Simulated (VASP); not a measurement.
LuVO4: single point with PBEsol

The system is LuVO4.

```
CELL_PARAMETERS angstrom
-3.42315 3.42315 3.03969
3.42315 -3.42315 3.03969
3.42315 3.42315 -3.03969
ATOMIC_POSITIONS crystal
Lu 0.75000 0.25000 0.50000
Lu 0.00000 0.00000 0.00000
V 0.50000 0.50000 0.00000
V 0.25000 0.75000 0.50000
O 0.51240 0.32264 0.18977
O 0.07264 0.38287 0.31023
O 0.13287 0.32264 0.81023
O 0.07264 0.76240 0.68977
O 0.23760 0.92736 0.31023
O 0.67736 0.48760 0.81023
O 0.61713 0.92736 0.68977
O 0.67736 0.86713 0.18977
```

```
Program             : VASP 6.6.1
Task                : single point
Functional          : PBEsol
Potentials or basis : VASP PAW PBE potentials, release 64 (Lu, V_sv, O)
Cutoff              : 600 eV
k mesh              : 6 × 6 × 6
Occupations         : gaussian, width 0.02 eV
Spin                : no spin polarisation
```

The pressure is 11.6 GPa and the largest force is 0.100 eV/Å. The band gap on the k mesh is 2.96 eV.

Forces in eV/Å, atoms in the order of the input:
```
Lu   0.000  0.000  0.000
Lu   0.000  0.000  0.000
V    0.000  0.000  0.000
V    0.000  0.000  0.000
O    0.000  0.078 -0.062
O   -0.078  0.000 -0.062
O    0.000 -0.078 -0.062
O    0.078  0.000 -0.062
O    0.000 -0.078  0.062
O   -0.078  0.000  0.062
O    0.000  0.078  0.062
O    0.078  0.000  0.062
```

Stress tensor (GPa, compression positive):
```
11.52  0.00  0.00
 0.00 11.52  0.00
 0.00  0.00 11.63
```

Levels at points of the mesh, in eV from the valence-band top:
```csv
k point,band 58,band 59,band 60,band 61,band 62,band 63,band 64,band 65,band 66,band 67
"(0.00, 0.00, 0.00)",-0.22,-0.22,-0.09,-0.09,0.00,2.96,3.67,4.00,4.05,4.35
"(0.50, 0.00, 0.00)",-0.58,-0.54,-0.54,-0.14,-0.09,3.80,3.88,3.91,3.95,4.77
"(0.50, 0.50, 0.00)",-0.51,-0.51,-0.51,-0.13,-0.13,3.72,3.72,3.94,3.94,4.94
"(0.50, 0.50, 0.50)",-0.61,-0.34,-0.34,-0.30,-0.30,3.78,3.78,4.14,4.14,4.99
```

Run time: 10 min on 1 thread of Intel(R) Xeon(R) Platinum 8259CL CPU @ 2.50GHz (Skylake/Cascade Lake), on a shared host, peak memory 0.54 GiB.

Caveat: the cell stands under pressure; the PAW data sets were made with another functional, which shifts forces and pressure a little; spin-orbit coupling is left out, which moves the levels of the heavy elements. A k mesh can miss the band edges.
